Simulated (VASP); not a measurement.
# NiAgF3 (Pm-3m) in VASP: further runs

NiAgF3 is run at these levels: PBEsol+U; tasks: single point.

Everything below comes from runs of VASP 6.6.1. Logs are shortened: lines on timing, memory, paths and dates and some standing lists are left out, and cuts for length are marked.

## (1) The cell of the first run

It takes space group Pm-3m (No. 221, cubic). Conventional cell: a = 4.004 Å, b = 4.004 Å, c = 4.004 Å, α = 90.00°, β = 90.00°, γ = 90.00°. Ni (site symmetry m-3m) has 6 F at 2.00 Å within 2.7 Å. Ag (site symmetry m-3m) has 12 F at 2.83 Å and 8 Ni at 3.47 Å within 3.7 Å. F (site symmetry 4/mmm) has 2 Ni at 2.00 Å within 2.7 Å.

## (2) Single point, PBEsol+U, collinear spin, ferromagnetic start

The input, INCAR:

```
SYSTEM = NiAgF3
ALGO     = Normal         ! electronic algorithm
EDIFF    = 1E-6           ! SCF threshold, eV
ENCUT    = 520            ! plane-wave cutoff, eV
GGA      = PS             ! functional
ISIF     = 2              ! what is computed and relaxed
ISMEAR   = 0              ! smearing method
ISPIN    = 2              ! spin polarisation
LASPH    = .TRUE.         ! aspherical terms in the spheres
LCHARG   = .FALSE.        ! write CHGCAR
LDAU     = .TRUE.         ! DFT+U
LDAUJ    = 0 0 0        
LDAUL    = 2 -1 -1        ! shell
LDAUPRINT= 1            
LDAUTYPE = 2            
LDAUU    = 2 0 0          ! U, eV
LMAXMIX  = 4              ! l up to which the mixer works
LORBIT   = 11             ! projections on sites
LREAL    = .FALSE.        ! projectors in reciprocal space
LWAVE    = .FALSE.        ! write WAVECAR
MAGMOM   = 1 0 0 0 0      ! initial moments
NBANDS   = 33             ! bands
NELM     = 150            ! most SCF steps
PREC     = Accurate       ! precision mode
SIGMA    = 0.1            ! smearing width, eV
```

The input, KPOINTS:

```
k-points
0
G
  6 6 6
  0 0 0
```

The input, POSCAR:

```
NiAgF3
1.0
    4.0039540000      0.0000000000      0.0000000000
    0.0000000000      4.0039540000      0.0000000000
    0.0000000000      0.0000000000      4.0039540000
Ni Ag F
1 1 3
Direct
    0.0000000000      0.0000000000      0.0000000000
    0.5000000000      0.5000000000      0.5000000000
    0.5000000000      0.0000000000      0.0000000000
    0.0000000000      0.5000000000      0.0000000000
    0.0000000000      0.0000000000      0.5000000000
```

Potentials or basis: VASP PAW PBE potentials, release 64 (Ni, Ag, F).

On the command line:

```bash
$ cat potpaw_PBE.64/Ni/POTCAR potpaw_PBE.64/Ag/POTCAR potpaw_PBE.64/F/POTCAR > POTCAR
$ mpirun -np 1 vasp_std > vasp.out
```

OUTCAR:

```text
SYSTEM = NiAgF3
   EDIFF = 1E-6
   ENCUT = 520
   GGA = PS
   ISIF = 2
   ISMEAR = 0
   ISPIN = 2
   LASPH = .TRUE.
   LORBIT = 11
   LREAL = .FALSE.
   NELM = 150
   PREC = Accurate

 ion  position               nearest neighbor table
   1  0.000  0.000  0.000-   3 2.00   4 2.00   5 2.00   5 2.00   4 2.00   3 2.00
   2  0.500  0.500  0.500-
   3  0.500  0.000  0.000-   1 2.00   1 2.00
   4  0.000  0.500  0.000-   1 2.00   1 2.00
   5  0.000  0.000  0.500-   1 2.00   1 2.00

  LATTYP: Found a simple cubic cell.
 ALAT       =     4.0039540000

  Lattice vectors:

 A1 = (   4.0039540000,   0.0000000000,   0.0000000000)
 A2 = (   0.0000000000,   4.0039540000,   0.0000000000)
 A3 = (   0.0000000000,   0.0000000000,   4.0039540000)

Analysis of symmetry for initial positions (statically):
=====================================================================
 Subroutine PRICEL returns:
 Original cell was already a primitive cell.

 Routine SETGRP: Setting up the symmetry group for a
 simple cubic supercell.

 Subroutine GETGRP returns: Found 48 space group operations
 (whereof 48 operations were pure point group operations)
 out of a pool of 48 trial point group operations.

The static configuration has the point symmetry O_h .

Analysis of symmetry for dynamics (positions and initial velocities):
=====================================================================
 Subroutine PRICEL returns:
 Original cell was already a primitive cell.

 Routine SETGRP: Setting up the symmetry group for a
 simple cubic supercell.

 Subroutine GETGRP returns: Found 48 space group operations
 (whereof 48 operations were pure point group operations)
 out of a pool of 48 trial point group operations.

The dynamic configuration has the point symmetry O_h .

Analysis of structural, dynamic, and magnetic symmetry:
=====================================================================
 Subroutine PRICEL returns:
 Original cell was already a primitive cell.

 Routine SETGRP: Setting up the symmetry group for a
 simple cubic supercell.

 Subroutine GETGRP returns: Found 48 space group operations
 (whereof 48 operations were pure point group operations)
 out of a pool of 48 trial point group operations.

The overall configuration has the point symmetry O_h .

 Subroutine INISYM returns: Found 48 space group operations
 (whereof 48 operations are pure point group operations),
 and found     1 'primitive' translations

----------------------------------------------------------------------------------------

                                     Primitive cell

  volume of cell :      64.1900

  direct lattice vectors                    reciprocal lattice vectors
     4.003954000  0.000000000  0.000000000     0.249753119  0.000000000  0.000000000
     0.000000000  4.003954000  0.000000000     0.000000000  0.249753119  0.000000000
     0.000000000  0.000000000  4.003954000     0.000000000  0.000000000  0.249753119

  length of vectors
     4.003954000  4.003954000  4.003954000     0.249753119  0.249753119  0.249753119

  position of ions in fractional coordinates (direct lattice)
     0.000000000  0.000000000  0.000000000
     0.500000000  0.500000000  0.500000000
     0.500000000  0.000000000  0.000000000
     0.000000000  0.500000000  0.000000000
     0.000000000  0.000000000  0.500000000

  ion indices of the primitive-cell ions
   primitive index   ion index
                 1           1
                 2           2
                 3           3
                 4           4
                 5           5

----------------------------------------------------------------------------------------

 KPOINTS: k-points

Automatic generation of k-mesh.
 Grid dimensions read from file:
 generate k-points for:    6    6    6

 Generating k-lattice:

  Cartesian coordinates                     Fractional coordinates (reciprocal lattice)
     0.041625520  0.000000000  0.000000000     0.166666667  0.000000000  0.000000000
[... 52 lines left out ...]
   ENCUT  =  520.0 eV  38.22 Ry    6.18 a.u.   7.44  7.44  7.44*2*pi/ulx,y,z
   NELM   =    150;   NELMIN=  2; NELMDL= -5     # of ELM steps
   EDIFF  = 0.1E-05   stopping-criterion for ELM
   LREAL  =      F    real-space projection
   EDIFFG = 0.1E-04   stopping-criterion for IOM
   NSW    =      0    number of steps for IOM
   IBRION =     -1    ionic relax: 0-MD 1-quasi-New 2-CG
   NFREE  =      0    steps in history (QN), initial steepest desc. (CG)
   ISIF   =      2    stress and relaxation
   ISYM   =      2    0-nonsym 1-usesym 2-fastsym
   POTIM  = 0.5000    time-step for ionic-motion
   TEBEG  =    0.0;   TEEND  =   0.0 temperature during run
   PSTRESS=    0.0 pullay stress
   NELECT =      42.0000    total number of electrons
   NUPDOWN=      -1.0000    fix difference up-down
   EMIN   =  10.00;   EMAX   =-10.00  energy-range for DOS
   EFERMI =   0.00;   METHOD = LEGACY
   ISMEAR =     0;   SIGMA  =   0.10  broadening in eV -4-tet -1-fermi 0-gaus
   EFERMI_NEDOS =   21; number of points for ismear=-14 and -15
   IALGO  =     38    algorithm
   IMIX   =      4    mixing-type and parameters
     AMIX     =   0.40;   BMIX     =  1.00
     AMIX_MAG =   1.60;   BMIX_MAG =  1.00
  volume/ion in A,a.u.               =      12.84        86.64
  Fermi-wavevector in a.u.,A,eV,Ry     =   1.421245  2.685763 27.482903  2.019936
  Thomas-Fermi vector in A             =   2.542075
   LORBIT       =     11    0 simple, 1 ext, 2 COOP (PROOUT), +10 PAW based schemes
 LDA+U is selected, type is set to LDAUTYPE =  2
   angular momentum for each species LDAUL =     2   -1   -1
   U (eV)           for each species LDAUU =   2.0  0.0  0.0
   J (eV)           for each species LDAUJ =   0.0  0.0  0.0
   GGA     = PS    functional components
   LHFCALC =     F    Hartree Fock is set to
   AEXX    =    0.0000 exact exchange contribution
   IVDW    =     0    specifies the selected vdW correction
   LEPSILON=     F    determine dielectric tensor
   LRPA    =     F    only Hartree local field effects (RPA)
 spin polarized calculation
 Gauss-broadening in eV      SIGMA  =   0.10
  energy-cutoff  :      520.00
  volume of cell :       64.19
 maximum number of plane-waves:      1755
 NGX is ok and might be reduce to    30
   NGX = 15   NGY = 15   NGZ = 15

atom =   1  type =  1  l = 2

 onsite density matrix

spin component  1

  0.9754 -0.0000  0.0000  0.0000  0.0000
 -0.0000  0.9754  0.0000  0.0000 -0.0000
  0.0000  0.0000  1.0221 -0.0000  0.0000
  0.0000  0.0000 -0.0000  0.9754  0.0000
  0.0000 -0.0000  0.0000  0.0000  1.0221

spin component  2

  0.9730 -0.0000  0.0000  0.0000 -0.0000
 -0.0000  0.9730  0.0000  0.0000  0.0000
  0.0000  0.0000  0.1447  0.0000 -0.0000
  0.0000  0.0000  0.0000  0.9730 -0.0000
 -0.0000  0.0000 -0.0000 -0.0000  0.1447

 occupancies and eigenvectors

  o =  0.1447  v =  0.0000  0.0000  0.0000  0.0000  0.0000  0.0000  0.0000  1.0000 -0.0000  0.0070      0.0000  0.0000  0.0000  0.0000  0.0000  0.0000  0.0000  0.0000  0.0000  0.0000
  o =  0.1447  v =  0.0000  0.0000  0.0000  0.0000  0.0000  0.0000  0.0000 -0.0070  0.0000  1.0000      0.0000  0.0000  0.0000  0.0000  0.0000  0.0000  0.0000  0.0000  0.0000  0.0000
  o =  0.9730  v =  0.0000  0.0000  0.0000  0.0000  0.0000  0.0000  0.4162 -0.0000  0.9093 -0.0000      0.0000  0.0000  0.0000  0.0000  0.0000  0.0000  0.0000  0.0000  0.0000  0.0000
  o =  0.9730  v =  0.0000  0.0000  0.0000  0.0000  0.0000  0.0000 -0.9093  0.0000  0.4162  0.0000      0.0000  0.0000  0.0000  0.0000  0.0000  0.0000  0.0000  0.0000  0.0000  0.0000
  o =  0.9730  v =  0.0000  0.0000  0.0000  0.0000  0.0000  1.0000  0.0000  0.0000  0.0000  0.0000      0.0000  0.0000  0.0000  0.0000  0.0000  0.0000  0.0000  0.0000  0.0000  0.0000
  o =  0.9754  v =  1.0000  0.0000  0.0000  0.0000  0.0000  0.0000  0.0000  0.0000  0.0000  0.0000      0.0000  0.0000  0.0000  0.0000  0.0000  0.0000  0.0000  0.0000  0.0000  0.0000
  o =  0.9754  v =  0.0000 -0.9589 -0.0000 -0.2839  0.0000  0.0000  0.0000  0.0000  0.0000  0.0000      0.0000  0.0000  0.0000  0.0000  0.0000  0.0000  0.0000  0.0000  0.0000  0.0000
  o =  0.9754  v =  0.0000 -0.2839 -0.0000  0.9589  0.0000  0.0000  0.0000  0.0000  0.0000  0.0000      0.0000  0.0000  0.0000  0.0000  0.0000  0.0000  0.0000  0.0000  0.0000  0.0000
  o =  1.0221  v =  0.0000 -0.0000  0.9838  0.0000  0.1794  0.0000  0.0000  0.0000  0.0000  0.0000      0.0000  0.0000  0.0000  0.0000  0.0000  0.0000  0.0000  0.0000  0.0000  0.0000
  o =  1.0221  v =  0.0000 -0.0000  0.1794  0.0000 -0.9838  0.0000  0.0000  0.0000  0.0000  0.0000      0.0000  0.0000  0.0000  0.0000  0.0000  0.0000  0.0000  0.0000  0.0000  0.0000

 number of electron      41.9999931 magnetization       1.9999436

 Free energy of the ion-electron system (eV)
  ---------------------------------------------------
  ext. energy  EPLUGINS =         0.00000000
  ---------------------------------------------------
  free energy    TOTEN  =       -21.14542005 eV

  energy without entropy =      -21.14542005  energy(sigma->0) =      -21.14542005

 E-fermi :   2.7043     XC(G=0): -10.8110

 val. band max:        2.2673133232   @ k =   0.5000   0.5000   0.5000
 cond. band min:       3.2794676099   @ k =   0.0000   0.0000   0.0000
 fundamental gap:      1.0121542867
 Fermi energy:         2.7043295416

 spin component 1

 k-point     1 :       0.0000    0.0000    0.0000
  band No.  band energies     occupation
      1     -20.1634      1.00000
      2     -19.4962      1.00000
      3     -19.4962      1.00000
      4      -2.8098      1.00000
      5      -2.8098      1.00000
      6      -2.8098      1.00000
[... 709 lines left out ...]
     32      23.8290      0.00000
     33      23.9229      0.00000
 Fermi energy:         2.7043295416

 spin component 2

 k-point     1 :       0.0000    0.0000    0.0000
  band No.  band energies     occupation
      1     -20.0263      1.00000
      2     -19.3068      1.00000
      3     -19.3068      1.00000
      4      -2.6181      1.00000
      5      -2.6181      1.00000
      6      -2.6181      1.00000
[... 709 lines left out ...]
     32      23.9337      0.00000
     33      23.9349      0.00000

------------------------ aborting loop because EDIFF is reached ----------------------------------------

  FORCE on cell =-STRESS in cart. coord.  units (eV):
  Direction    XX          YY          ZZ          XY          YZ          ZX
  --------------------------------------------------------------------------------------
  -------------------------------------------------------------------------------------
  Total       -2.0221725     -2.0221725     -2.0221725     -0.0000000      0.0000000     -0.0000000
  in kB      -50.4732820    -50.4732820    -50.4732820     -0.0000000      0.0000000     -0.0000000
  external PRESSURE =     -50.4732820 kB  Pullay stress =       0.0000000 kB

 VOLUME and BASIS-vectors are now :
 -----------------------------------------------------------------------------
  energy-cutoff  :      520.00
  volume of cell :       64.19
      direct lattice vectors                 reciprocal lattice vectors
     4.003954000  0.000000000  0.000000000     0.249753119  0.000000000  0.000000000
     0.000000000  4.003954000  0.000000000     0.000000000  0.249753119  0.000000000
     0.000000000  0.000000000  4.003954000     0.000000000  0.000000000  0.249753119

 POSITION                                       TOTAL-FORCE (eV/Angst)
 -----------------------------------------------------------------------------------
      0.00000      0.00000      0.00000         0.000000      0.000000      0.000000
      2.00198      2.00198      2.00198         0.000000      0.000000      0.000000
      2.00198      0.00000      0.00000         0.000000      0.000000      0.000000
      0.00000      2.00198      0.00000         0.000000      0.000000      0.000000
      0.00000      0.00000      2.00198         0.000000      0.000000      0.000000
 -----------------------------------------------------------------------------------
    total drift:                                0.000000     -0.000000      0.000000

  FREE ENERGIE OF THE ION-ELECTRON SYSTEM (eV)
  ---------------------------------------------------
  free  energy   TOTEN  =       -21.1454200524 eV

  energy  without entropy=      -21.1454200524  energy(sigma->0) =      -21.14542005

 total charge

# of ion       s       p       d       tot
------------------------------------------
    1        0.295   0.388   8.155   8.837
    2        0.087   0.059   9.423   9.569
    3        1.733   4.320   0.000   6.053
    4        1.733   4.320   0.000   6.053
    5        1.733   4.320   0.000   6.053
--------------------------------------------------
tot          5.581  13.407  17.577  36.565

 magnetization (x)

# of ion       s       p       d       tot
------------------------------------------
    1        0.013   0.013   1.762   1.788
    2       -0.001  -0.000   0.001  -0.000
    3        0.005   0.062   0.000   0.067
    4        0.005   0.062   0.000   0.067
    5        0.005   0.062   0.000   0.067
--------------------------------------------------
tot          0.028   0.197   1.763   1.988
```

Wall time 2.5 min (1 thread of Oxide Virtual Turin-like, shared host); peak memory 0.19 GiB.

What came out:

```yaml
Free_energy: -21.1454 eV
Pressure: -5.0 GPa
Band_gap_on_the_k_mesh: 1.01 eV, indirect (least direct gap 2.01 eV)
Net_moment: 2.00 μB per cell
Site_moments: Ni +1.79; Ag -0.00; F +0.07 μB
Valence_electrons_inside_the_program's_atomic_spheres: Ni 8.84; Ag 9.57; F 6.05
```

Eigenvalues of the final occupation matrices:
```tsv
site	spin	trace	eigenvalues
site 1 d	1	4.97	0.98 0.98 0.98 1.02 1.02
site 1 d	2	3.21	0.14 0.14 0.97 0.97 0.97
```

Caveat: the PAW data sets were made with another functional, which shifts forces and pressure a little; a cell with one magnetic atom can't hold antiferromagnetic order, which such compounds often take.

## (3) Single point, PBEsol+U, collinear spin, ferromagnetic start

The input, INCAR:

```
SYSTEM = NiAgF3
PREC = Accurate ; ENCUT = 520
EDIFF = 1E-7 ; ISMEAR = 0
SIGMA = 0.1 ; LREAL = .False.
LASPH = .True. ; NELM = 150
ALGO = Normal ; ISIF = 2
LWAVE = .False. ; LCHARG = .False.
ISPIN = 2 ; MAGMOM = 1 0 0 0 0
LORBIT = 11 ; LMAXMIX = 4
LDAU = .True. ; LDAUTYPE = 2
LDAUL = 2 -1 -1 ; LDAUU = 4 0 0
LDAUJ = 0 0 0 ; LDAUPRINT = 1
GGA = PS ; NBANDS = 33
```

The input, KPOINTS:

```
Automatic mesh
0
Gamma
  6 6 6
  0 0 0
```

POSCAR is that of step 2.

Potentials or basis: VASP PAW PBE potentials, release 64 (Ni, Ag, F).

On the command line:

```bash
$ cat potpaw_PBE.64/Ni/POTCAR potpaw_PBE.64/Ag/POTCAR potpaw_PBE.64/F/POTCAR > POTCAR
$ mpirun -np 1 vasp_std > vasp.out
```

It took 2 min on 1 thread of Oxide Virtual Turin-like, shared host; peak memory 0.2 GiB.

The run converged. Its results:

```yaml
Free_energy: -20.8311 eV
Pressure: -5.6 GPa
Band_gap_on_the_k_mesh: 1.59 eV, indirect (least direct gap 2.27 eV)
Net_moment: 2.00 μB per cell
Site_moments: Ni +1.84; Ag -0.00; F +0.05 μB
Valence_electrons_inside_the_program's_atomic_spheres: Ni 8.85; Ag 9.57; F 6.06
```

Levels at points of the mesh, in eV from the valence-band top:
Spin up:
```tsv
k point	band 20	band 21	band 22	band 23	band 24	band 25
(0.00, 0.00, 0.00)	-0.71	-0.71	-0.71	1.59	8.08	11.76
(0.50, 0.00, 0.00)	-0.37	-0.21	-0.21	4.45	6.08	10.64
(0.50, 0.50, 0.00)	-0.17	-0.17	0.00	5.30	7.86	7.86
(0.50, 0.50, 0.50)	-0.59	0.00	0.00	4.59	9.76	9.76
```
Spin down:
| k point | band 17 | band 18 | band 19 | band 20 | band 21 | band 22 | band 23 | band 24 |
| --- | --- | --- | --- | --- | --- | --- | --- | --- |
| (0.00, 0.00, 0.00) | -0.99 | -0.67 | -0.67 | -0.67 | 1.63 | 3.03 | 3.03 | 8.55 |
| (0.50, 0.00, 0.00) | -0.72 | -0.36 | -0.20 | -0.20 | 3.04 | 3.59 | 4.47 | 6.40 |
| (0.50, 0.50, 0.00) | -0.37 | -0.28 | -0.11 | -0.11 | 3.30 | 4.71 | 5.31 | 7.89 |
| (0.50, 0.50, 0.50) | -0.61 | -0.61 | -0.59 | -0.59 | 4.59 | 4.71 | 4.71 | 9.78 |

Eigenvalues of the final occupation matrices:
```
    site  spin  trace               eigenvalues
site 1 d     1   5.00  0.98 0.98 0.98 1.03 1.03
site 1 d     2   3.19  0.13 0.13 0.98 0.98 0.98
```

Caveat: the PAW data sets were made with another functional, which shifts forces and pressure a little; a cell with one magnetic atom can't hold antiferromagnetic order, which such compounds often take.
